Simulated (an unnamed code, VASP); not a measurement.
**BiTeBr in two plane-wave programs**

One calculation is typed for both programs; each brings its own data sets and cutoff. How far apart do they land?

Main program and level: unnamed code; plane waves, with VASP 6.6.1 beside it; relaxation of cell and atoms at r2SCAN and zone-centre phonons at r2SCAN.

### Step 1. The starting structure

The structure is trigonal, space group P3m1 (No. 156). The conventional cell has a = 4.310 Å, b = 4.310 Å, c = 6.808 Å, α = 90.00°, β = 90.00°, γ = 120.00°. Nearest to Bi lie 3 Te at 3.03 Å and 3 Br at 3.11 Å. Nearest to Te lie 3 Bi at 3.03 Å. Br has 3 Bi at 3.11 Å nearest. Farther neighbours and most contacts between anions are not listed.

Structure file:

```xyz
3
Lattice="4.3096 0.0000 0.0000 -2.1548 3.7322 0.0000 0.0000 0.0000 6.8078" Properties=species:S:1:pos:R:3 pbc="T T T"
Bi    0.0000    0.0000    0.0419
Te    0.0000    2.4882    1.7764
Br    2.1548    1.2441    4.9896
```

### Step 2. VASP: relaxation of cell and atoms, r2SCAN

The relaxed volume is the usual yardstick between codes: its relative difference is about their pressure difference at one cell divided by the bulk modulus.

Lines of VASP's logs that name or quote its potential files are left out.

Input file INCAR:

```
SYSTEM = BiTeBr
PREC = Accurate
ENCUT = 450
EDIFF = 1E-07
NELM = 100
ISMEAR = 0
SIGMA = 0.03
LREAL = .FALSE.
ALGO = Normal
METAGGA = R2SCAN
LASPH = .TRUE.
NBANDS = 20
LORBIT = 11
LWAVE = .FALSE.
LCHARG = .FALSE.
KPAR = 2
IBRION = 2
NSW = 50
ISIF = 3
EDIFFG = -0.002
```

Input file POSCAR:

```
BiTeBr
1.0
    4.3096251506      0.0000000000      0.0000000000
   -2.1548125753      3.7322448612      0.0000000000
    0.0000000000      0.0000000000      6.8077732200
Bi Te Br
1 1 1
Direct
    0.0000000000      0.0000000000      0.0061479500
    0.3333333333      0.6666666667      0.2609319900
    0.6666666667      0.3333333333      0.7329200600
```

Input file KPOINTS:

```
Automatic mesh
0
Gamma
6 6 4
0 0 0
```

PAW data sets: Bi_d, Te and Br (PBE family, release 64).

Launch:

```
$ mpirun -np 2 vasp_std
```

Numbers of over 12 decimals in the logs are rounded to 6 here.

Log:

```text
[banner, memory and clock lines left out]
running    2 mpi-ranks, on    1 nodes
 distrk:  each k-point on    1 cores,    2 groups
 distr:  one band on    1 cores,    1 groups

 POSCAR found type information on POSCAR BiTeBr
 POSCAR found :  3 types and       3 ions
|                                                                             |
|               ----> ADVICE to this user running VASP <----                  |
|                                                                             |
|     You enforced a specific xc type in the INCAR file but a different       |
|     [... a line on the potential file left out ...]
|     I HOPE YOU KNOW WHAT YOU ARE DOING!                                     |
|                                                                             |

 LDA part: xc-table for (None), standard interpolation
 POSCAR, INCAR and KPOINTS ok, starting setup
 FFT: planning ... GRIDC
 FFT: planning ... GRID_SOFT
 FFT: planning ... GRID
 WAVECAR not read
 entering main loop
       N       E                     dE             d eps       ncg     rms          rms(c)
DAV:   1     0.126626791096E+03    0.12663E+03   -0.11945E+04   968   0.118E+03
DAV:   2    -0.842988773442E+02   -0.21093E+03   -0.20364E+03  1120   0.307E+02
DAV:   3    -0.104433474100E+03   -0.20135E+02   -0.19881E+02  1188   0.105E+02
DAV:   4    -0.105007934965E+03   -0.57446E+00   -0.57387E+00  1116   0.211E+01
DAV:   5    -0.105029676499E+03   -0.21742E-01   -0.21740E-01  1404   0.393E+00    0.470E+00
DAV:   6    -0.988272168168E+02    0.62025E+01   -0.18611E+00  1076   0.171E+01    0.387E+00
DAV:   7    -0.988377220392E+02   -0.10505E-01   -0.48637E-01  1132   0.365E+00    0.159E+00
DAV:   8    -0.988494261238E+02   -0.11704E-01   -0.51326E-02  1052   0.169E+00    0.807E-01
DAV:   9    -0.988528286759E+02   -0.34026E-02   -0.96187E-03  1136   0.815E-01    0.150E-01
DAV:  10    -0.988531686526E+02   -0.33998E-03   -0.15384E-03  1132   0.232E-01    0.895E-02
DAV:  11    -0.988532460949E+02   -0.77442E-04   -0.29750E-04  1092   0.118E-01    0.351E-02
DAV:  12    -0.988532510112E+02   -0.49163E-05   -0.31209E-05  1496   0.442E-02    0.147E-02
DAV:  13    -0.988532524310E+02   -0.14198E-05   -0.35137E-06  1104   0.160E-02    0.740E-03
DAV:  14    -0.988532524361E+02   -0.51473E-08   -0.15456E-06  1276   0.121E-02    0.383E-03
DAV:  15    -0.988532527363E+02   -0.30019E-06   -0.50086E-07  1100   0.606E-03    0.939E-04
DAV:  16    -0.988532527071E+02    0.29225E-07   -0.34657E-08   660   0.119E-03
   1 F= -.98853253E+02 E0= -.98853253E+02  d E =-.988533E+02
[... from here on, the cycles between the ionic steps are left out ...]
   2 F= -.98853511E+02 E0= -.98853511E+02  d E =-.257971E-03
   8 F= -.98853655E+02 E0= -.98853655E+02  d E =-.525674E-04
   9 F= -.98853680E+02 E0= -.98853680E+02  d E =-.775648E-04
  10 F= -.98853690E+02 E0= -.98853690E+02  d E =-.103452E-04
  11 F= -.98853707E+02 E0= -.98853707E+02  d E =-.274908E-04
  12 F= -.98853708E+02 E0= -.98853708E+02  d E =-.284735E-04
  13 F= -.98853716E+02 E0= -.98853716E+02  d E =-.726852E-05
  14 F= -.98853730E+02 E0= -.98853730E+02  d E =-.218496E-04
  15 F= -.98853727E+02 E0= -.98853727E+02  d E =-.189432E-04
  16 F= -.98853734E+02 E0= -.98853734E+02  d E =-.257864E-04
  17 F= -.98853737E+02 E0= -.98853737E+02  d E =-.275779E-05
 trial-energy change:   -0.000003  1 .order   -0.000003   -0.000003   -0.000002
 step:   1.8826(harm=  1.8826)  dis= 0.00056  next Energy=   -98.853738 (dE=-0.380E-05)
 bond charge predicted
       N       E                     dE             d eps       ncg     rms          rms(c)
DAV:   1    -0.988537375574E+02   -0.57935E-06   -0.11000E-03  1056   0.194E-01    0.146E-02
DAV:   2    -0.988537391358E+02   -0.15785E-05   -0.45989E-05  1260   0.620E-02    0.753E-03
DAV:   3    -0.988537382065E+02    0.92935E-06   -0.24360E-06  1276   0.156E-02    0.341E-03
DAV:   4    -0.988537381136E+02    0.92882E-07   -0.66112E-07  1268   0.950E-03
  18 F= -.98853738E+02 E0= -.98853738E+02  d E =-.394276E-05
 curvature:  -1.28 expect dE=-0.209E-05 dE for cont linesearch -0.972E-07
 trial: gam= 0.00000 g(F)=  0.140E-06 g(S)=  0.149E-05 ort =-0.646E-06 (trialstep = 0.101E+01)
 search vector abs. value=  0.163E-05
 reached required accuracy - stopping structural energy minimisation
```

Hardware: 2 MPI ranks of Intel Xeon 6975P-C (Granite Rapids), shared host.

OUTCAR, selected parts (step 2):

```text
ion  position               nearest neighbor table
   1  0.000  0.000  0.006-   2 3.03   2 3.03   2 3.03   3 3.11   3 3.11   3 3.11
   2  0.333  0.667  0.261-   1 3.03   1 3.03   1 3.03
   3  0.667  0.333  0.733-   1 3.11   1 3.11   1 3.11

  LATTYP: Found a hexagonal cell.
 ALAT       =     4.3096251506
 C/A-ratio  =     1.5796671363

 Subroutine GETGRP returns: Found  6 space group operations
 (whereof  6 operations were pure point group operations)

The static configuration has the point symmetry C_3v.

 Found     24 irreducible k-points:

   k-points           NKPTS =     24   k-points in BZ     NKDIM =     24   number of bands    NBANDS=     20

   dimension x,y,z NGX =    30 NGY =   30 NGZ =   48
   dimension x,y,z NGXF=    60 NGYF=   60 NGZF=   96

   ENCUT  =  450.0 eV  33.07 Ry    5.75 a.u.   7.45  7.45 11.78*2*pi/ulx,y,z

   NELECT =      28.0000    total number of electrons

 k-points in reciprocal lattice and weights: Automatic mesh
   0.00000000  0.00000000  0.00000000       0.007
   0.16666667 -0.00000000  0.00000000       0.042
   0.33333333 -0.00000000  0.00000000       0.042
   0.50000000  0.00000000  0.00000000       0.021
   0.16666667  0.16666667  0.00000000       0.042
   0.33333333  0.16666667  0.00000000       0.083
   0.33333333  0.33333333  0.00000000       0.014
   0.00000000  0.00000000  0.25000000       0.014
   0.16666667 -0.00000000  0.25000000       0.042
[...]
0.33333333  0.16666667  0.50000000       0.083
   0.33333333  0.33333333  0.50000000       0.014

 average (electrostatic) potential at core
       1-114.5737       2 -95.6239       3 -66.7328

 E-fermi :   2.8741

 k-point     1 :       0.0000    0.0000    0.0000
  band No.  band energies     occupation
    ...
     10       0.8882      2.00000
     11       0.8882      2.00000
     12       2.0699      2.00000
     13       2.1235      2.00000
     14       2.1235      2.00000
     15       4.6128      0.00000
     16       5.3695      0.00000
     17       5.3695      0.00000
     18       9.6970      0.00000
     19      10.5656      0.00000
    ...

 k-point     2 :       0.1667   -0.0000    0.0000
  band No.  band energies     occupation
    ...
     10       0.5295      2.00000
     11       0.6112      2.00000
     12       1.8148      2.00000
     13       2.0066      2.00000
     14       2.4888      2.00000
     15       4.8708      0.00000
     16       5.6782      0.00000
     17       5.7065      0.00000
     18       9.3601      0.00000
     19      10.3972      0.00000
    ...

 k-point     3 :       0.3333   -0.0000    0.0000
  band No.  band energies     occupation
    ...
     10      -0.1948      2.00000
     11       0.1500      2.00000
     12       1.3048      2.00000
     13       1.8122      2.00000
     14       2.2397      2.00000
     15       5.0091      0.00000
     16       6.0192      0.00000
     17       6.6635      0.00000
     18       8.4553      0.00000
     19      10.8130      0.00000
    ...

  Total        0.0056732      0.0056732      0.0053278      0.0000000      0.0000000      0.0000000
  in kB        0.0822614      0.0822614      0.0772535      0.0000000      0.0000000      0.0000000
  external PRESSURE =       0.0805921 kB  Pullay stress =       0.0000000 kB

  energy-cutoff  :      450.00
  volume of cell :      110.49
      direct lattice vectors                 reciprocal lattice vectors
     4.317700439 -0.000000000 -0.000000000     0.231604766  0.133717074 -0.000000000
    -2.158850219  3.739238266  0.000000000     0.000000000  0.267434148  0.000000000
     0.000000000 -0.000000000  6.843947193    -0.000000000 -0.000000000  0.146114511

 POSITION                                       TOTAL-FORCE (eV/Angst)
 -----------------------------------------------------------------------------------
      0.00000     -0.00000      0.04430        -0.000000      0.000000     -0.000669
     -0.00000      2.49283      1.77340         0.000000     -0.000000      0.001390
      2.15885      1.24641      5.02625        -0.000000      0.000000     -0.000720
 -----------------------------------------------------------------------------------
    total drift:                                0.000000      0.000000      0.001878

  FREE ENERGIE OF THE ION-ELECTRON SYSTEM (eV)
  ---------------------------------------------------
  free  energy   TOTEN  =       -98.8537381136 eV

  energy  without entropy=      -98.8537381136  energy(sigma->0) =      -98.85373811

 reached required accuracy - stopping structural energy minimisation

 total charge
# of ion       s       p       d       tot
------------------------------------------
    1        1.593   1.043   9.943  12.579
    2        1.399   1.968   0.021   3.389
    3        1.614   3.248   0.011   4.873
--------------------------------------------------
tot          4.607   6.259   9.975  20.840

[... 3 further parts left out ...]
```

The run keeps the 6 symmetry operations of its start, so it cannot find a distortion of lower symmetry.

### Step 3. The unnamed code: relaxation of cell and atoms, r2SCAN

The unnamed code runs on its default PAW (the set named soft_2) files.

The same cell, functional, mesh and smearing now go to the unnamed code, which takes its cutoff from its data sets.

Input file input.yaml:

```yaml
crystal:
  lattice:
    - [4.3096251506, 0.0, 0.0]
    - [-2.1548125753, 3.7322448612, 0.0]
    - [0.0, 0.0, 6.80777322]
  atoms:
    - { symbol: Bi, position: [0.0, 0.0, 0.00614795] }
    - { symbol: Te, position: [0.3333333333, 0.6666666667, 0.26093199] }
    - { symbol: Br, position: [0.6666666667, 0.3333333333, 0.73292006] }
hamiltonian:
  xc: r2scan
  pseudopotentials: { kind: paw }
kpoints:
  mp_grid: { grid: [6, 6, 4] }
scf:
  occupations: { method: gaussian, width: 0.03 }
relax:
  f_tol: 0.01
  max_steps: 60
  cell: { stress_tol: 0.05 }
output:
  forces: true
  stress: true
  write_density: true
  write_potential: true
  elf: true
  volumetric_format: npy
```

Launch:

```
$ dft run input.yaml --threads 4 --pin off --max-ram 9216MiB --backend cpu --events-out ev --progress --plain --runs-dir out
```

Log:

```text
Engine: dft, aarch64-unknown-linux-gnu
Pseudopotentials: kind: paw
Pseudopotential: Bi, paw, valence charge 15, recommended cutoff 500 eV (meta_gga), Bi.paw
Pseudopotential: Te, paw, valence charge 16, recommended cutoff 500 eV (meta_gga), Te.paw
Pseudopotential: Br, paw, valence charge 7, recommended cutoff 500 eV (meta_gga), Br.paw
Functional definition: r2SCAN
  parameter k0 = 0.174
  parameter k1 = 0.065
  parameter a1 = 4.9479
  exchange = r2scan_x(k0 = k0, k1 = k1, a1 = a1)
  correlation = r2scan_c
Crystal: 3 atoms, lattice volume = 109.500 Å³
Basis set: ecut = 500 eV, 2791 PW (Γ), exchange–correlation on 128×128×200 points (64 copies of the dense FFT grid, shifted against one another)
Bands: 23, of which v1, the nominal top of the filled ones, is band 19 counted from 1 (18 counted from 0)
Symmetry: 6 space group operations
Space group: P3m1 (ITA 156), of the structure as read, at distance tolerance 4.8e-5 Å
k-points: 24 of 144 (time reversal used)
Non-local potential: Bi, projectors of the file, l = 0: 2, l = 1: 2, l = 2: 2, l = 3: 2
Non-local potential: Te, projectors of the file, l = 0: 2, l = 1: 2, l = 2: 2, l = 3: 2
Non-local potential: Br, projectors of the file, l = 0: 2, l = 1: 2, l = 2: 2
PAW form: soft (Blöchl's): semilocal exchange-correlation on the pseudo side does not see the compensation charge
PAW frozen core: Bi, regenerated for the run's functional (the file was generated under x = pbe(κ = 0.804, μ = 0.219515), c = pbe(β = 0.066725))
PAW frozen core: Te, regenerated for the run's functional (the file was generated under x = pbe(κ = 0.804, μ = 0.219515), c = pbe(β = 0.066725))
PAW frozen core: Br, regenerated for the run's functional (the file was generated under x = pbe(κ = 0.804, μ = 0.219515), c = pbe(β = 0.066725))
PAW one-centre angular grid: Bi, 590 points (default); XC on 160 Gauss nodes
PAW one-centre angular grid: Te, 590 points (default); XC on 160 Gauss nodes
PAW one-centre angular grid: Br, 302 points (default); XC on 160 Gauss nodes
Initial density: superposition of atomic densities (neutral atoms: chi_scale 0, normalization atom), corrected by the library's trained network
Initial wavefunctions: pseudopotential atomic-orbital guess
Functional: x = r2scan, c = r2scan; τ floored in thin density (d = 2e-4 eV/Å³)
SCF iter   1: F=—  HF=-22200.413622 eV  |F-HF|=—  |Δ(HF+E_count)|=         —  Δρ=3.72e-3  dr2=3.51e-2  dr2_τ=6.13e-3  ethr=1.77e-3  ⟨swp⟩=7.8  Hψ=3054  notcnv=0
preconditioner: auto → Resta (q_TF=auto, 2.287 Å⁻¹)  ε∞=3.6  [insulator: Δε(μ)=1.585 eV  Ē_g=9.337 eV  σ=0.030 eV  W_gap=1.00  n_scr=22 (ndim 8)  ℏωp=15.1 eV  f_vac=0.072  D(μ)=0.00/eV (n_scr^D=0)  ε∞_Penn≈3.6]
SCF iter   2: F=—  HF=-22200.417645 eV  |F-HF|=—  |Δ(HF+E_count)|=   4.02e-3  Δρ=1.80e-3  dr2=5.83e-3  dr2_τ=1.78e-4  ethr=9.23e-5  ⟨swp⟩=3.1  Hψ=974  notcnv=0
SCF iter   3: F=—  HF=-22200.417772 eV  |F-HF|=—  |Δ(HF+E_count)|=   1.27e-4  Δρ=5.01e-4  dr2=2.54e-4  dr2_τ=9.20e-6  ethr=1.53e-5  ⟨swp⟩=2.2  Hψ=877  notcnv=0
SCF iter   4: F=—  HF=-22200.417871 eV  |F-HF|=—  |Δ(HF+E_count)|=   9.93e-5  Δρ=1.40e-4  dr2=4.38e-5  dr2_τ=6.53e-7  ethr=6.69e-7  ⟨swp⟩=3.0  Hψ=1080  notcnv=0
SCF iter   5: F=—  HF=-22200.417864 eV  |F-HF|=—  |Δ(HF+E_count)|=   7.28e-6  Δρ=5.07e-5  dr2=4.28e-6  dr2_τ=1.38e-7  ethr=1.15e-7  ⟨swp⟩=2.0  Hψ=1005  notcnv=0
SCF iter   6: F=—  HF=-22200.417866 eV  |F-HF|=—  |Δ(HF+E_count)|=   1.89e-6  Δρ=1.60e-5  dr2=3.32e-7  dr2_τ=1.06e-8  ethr=1.13e-8  ⟨swp⟩=2.0  Hψ=744  notcnv=0
SCF iter   7: F=-22200.417866 eV  HF=-22200.417866 eV  |F-HF|=1.03e-8  |Δ(HF+E_count)|=   2.96e-7  Δρ=3.70e-6  dr2=2.67e-8  dr2_τ=4.86e-10  ethr=2.63e-10  ⟨swp⟩=10.4  Hψ=4247  notcnv=0
SCF 1 converged in 7 iterations: F = -22200.417866 eV  dr2 = 2.67e-8
  greatest PAW one-centre occupation: 0.997 electrons in one spin orbital (limit 2), on the Te atom at site 1 (counted from 0), in its partial waves of l = 2
relax step   1: F+E_penalty+E_count = -22200.41786597 eV  Δ(F+E_penalty+E_count) = +0.000e0 eV  max|allowed force component| = 5.339e-2 eV/Å  Δτ_max = 0.0000 Å  P = +0.127 GPa  Ω = 109.500 Å³  (7 SCF iters, dr2 threshold 1.00e-7 eV, accepted)
[...]
relax step   2: F+E_penalty+E_count = -22200.41783732 eV  Δ(F+E_penalty+E_count) = +2.865e-5 eV  max|allowed force component| = 7.712e-2 eV/Å  Δτ_max = 0.0227 Å  P = +0.094 GPa  Ω = 110.730 Å³  energy of the carried Pulay correction = -1.462e-4 eV  (6 SCF iters, dr2 threshold 1.78e-7 eV, accepted)
[...]
relax step   3: F+E_penalty+E_count = -22200.41837510 eV  Δ(F+E_penalty+E_count) = -5.378e-4 eV  max|allowed force component| = 7.028e-3 eV/Å  Δτ_max = 0.0102 Å  P = +0.025 GPa  Ω = 110.395 Å³  energy of the carried Pulay correction = -1.065e-4 eV  (5 SCF iters, dr2 threshold 3.00e-7 eV, accepted)
[...]
relax step   4: F+E_penalty+E_count = -22200.41838895 eV  Δ(F+E_penalty+E_count) = -1.385e-5 eV  max|allowed force component| = 1.019e-3 eV/Å  Δτ_max = 0.0011 Å  P = +0.007 GPa  Ω = 110.487 Å³  energy of the carried Pulay correction = -1.174e-4 eV  (6 SCF iters, dr2 threshold 7.16e-9 eV, accepted)
[...]
relax step   5: F+E_penalty+E_count = -22200.41838568 eV  Δ(F+E_penalty+E_count) = +3.273e-6 eV  max|allowed force component| = 2.683e-3 eV/Å  Δτ_max = 0.0026 Å  P = -0.006 GPa  Ω = 110.643 Å³  energy of the carried Pulay correction = -1.359e-4 eV  (8 SCF iters, accepted)
[...]
relax step   6: F+E_penalty+E_count = -22200.41852146 eV  Δ(F+E_penalty+E_count) = -1.358e-4 eV  max|allowed force component| = 2.671e-3 eV/Å  Δτ_max = 0.0000 Å  P = -0.005 GPa  Ω = 110.643 Å³  stress off target by 7.12e-3 GPa  SCF on the basis re-selected at this cell (its energy is not comparable with the rows above)  (6 SCF iters)
basis re-selected at this cell: Δ(F+E_penalty+E_count) = -1.358e-4 eV, ΔP = +0.001 GPa vs the last step (what re-selecting the basis moved, of the pressure what is left beyond the Pulay correction that the steps carried, after the strain that the cell walked since its last selection, with what the two solves' SCF thresholds leave and, on support functions, any second-order correction that the steps lacked; it is no m [...]
SCF converged after 6 iterations
Free energy (F): -22200.418521 eV
Harris-Foulkes:  -22200.418521 eV  (|F-HF|=3.64e-12)
Internal energy: -22200.418521 eV  (E = F + TS)
E sigma→0 (E₀):  -22200.418521 eV
Fermi energy:    6.024275 eV
--- Per-component energies (eV) ---
  E_band       = -495.703306
  E_kinetic    = 612.821601
  E_local      = -3838.288330  (includes V_loc(G=0)·N_el)
  E_nonlocal   = 322.532728
  E_hartree    = 1731.633374
  E_xc         = -506.521082
  E_vxc        = -382.105737  (∫ρ·V_xc dr)
  E_paw        = -17644.731469  (= ΣΔE_a)
  E_vpaw       = -697.309508  (= ΣTr[D̂ρ^β])
  E_aug_tail   = -0.000327  (compensation charges beyond the density's cutoff)
  E_vtau       = 23.379512  (kinetic-family band-sum trace: ∫τ·v_τ [+ j·A + Jᵃ·Aᵃ] dr)
  E_ewald      = -2878.867224
  E_core_change = 1.002209  (= ΣΔE_core)
  E_smearing   = -0.000000  (= −TS)
  E_closure    = 0.000000  (closes the sum)
  Σ components = -22200.418521   (vs F -22200.418521, Δ=0.00e0)
--- Forces (eV/Å), atoms counted from 1 ---
  atom   1  Bi     0.00000000     0.00000000     0.00267146
  atom   2  Te     0.00000000     0.00000000    -0.00266868
  atom   3  Br    -0.00000000    -0.00000000    -0.00000126
  max |Σ_I F_I| component: 1.52e-6 eV/Å
--- Stress (GPa, compression-positive) ---
       -0.007115      -0.000000       0.000000
       -0.000000      -0.007115       0.000000
        0.000000       0.000000      -0.002123
  P = ⅓ Tr σ = -0.0055 GPa (-0.055 kbar)
--- Band table (eV; the first three rows and the last of 24) ---
  k-point 0: bands = [... 15 lower, 3.3982, 4.5761, 4.6323, 4.6323, 7.1294, 7.8795, 7.8795, 12.2009]
  k-point 1: bands = [... 15 lower, 3.3880, 4.6708, 4.6708, 4.9308, 6.9844, 7.7979, 7.7979, 12.2508]
  k-point 2: bands = [... 15 lower, 3.3783, 4.7101, 4.7101, 5.2335, 6.8151, 7.7174, 7.7174, 12.0907]
  k-point 23: bands = [... 15 lower, 1.7799, 3.9410, 4.3644, 4.7665, 7.8699, 8.7993, 9.1026, 12.8537]
--- Relaxed structure (5 steps of the walk, 5 accepted, 1 SCFs on fresh bases) ---
  F+E_penalty+E_count = -22200.41852146 eV   max|allowed force component| = 2.671e-3 eV/Å   (the final SCF, on the basis selected at the relaxed cell)
  cell:  # Å, volume = 110.6435 Å³
    - [4.318911, 0, 2.633409141049989e-18]
    - [-2.159455, 3.740286, -1.7640496317124628e-19]
    - [4.159909876446306e-18, 2.0799549382232126e-18, 6.849309]
  atoms:
    - { symbol: Bi, position: [0, 0, 0.0065671] }
    - { symbol: Te, position: [0.333333, 0.666667, 0.258656] }
    - { symbol: Br, position: [0.666667, 0.333333, 0.734777] }
```

The job ended after 24 s (4 threads of Arm Neoverse V1, shared host; peak memory 0.61 GiB; 92 s of CPU time).

### Step 4. Differences

Known differences besides the PAW data sets themselves: VASP keeps PBE cores, the unnamed code makes them for the functional; both relaxations stop at a tolerance, which leaves soft axes loose, and VASP keeps its plane-wave basis; the data sets hold 38 valence electrons in the unnamed code (default PAW (the set named soft_2) files) and 28 in VASP; the cutoff is 500 eV in the unnamed code and 450 eV in VASP; the unnamed code adds a Pulay correction to the stress that steers its cell, VASP none. Total energies have different zeros and are not compared.

Compared:

| quantity | unnamed code | VASP | difference |
| --- | --- | --- | --- |
| volume (Å³) | 110.64 | 110.49 | +0.13 % |
| edge a after relaxation, in the typed setting (Å) | 4.319 | 4.318 | +0.03 % |
| edge c after relaxation, in the typed setting (Å) | 6.849 | 6.844 | +0.08 % |

The walks stopped with -0.01 GPa left in the unnamed code and 0.01 GPa in VASP; each walk ends within a tolerance, so the volume difference is uncertain by about these residues over the bulk modulus, most in soft cells.

(Part 1 of 2 ends here.)

[Lines on the potential files, build, host, timing and source positions are cut from VASP's logs without a mark.]

[Logs are printed without paths, hosts, clocks, repeated set-up lines and the standing remarks that a program may print on its own settings, such as how far it seeks lower states.]

[Hosts, paths, dates, database ids (printed as entryN), source tags and the programs' standing remarks are cut or masked in the printed files.]
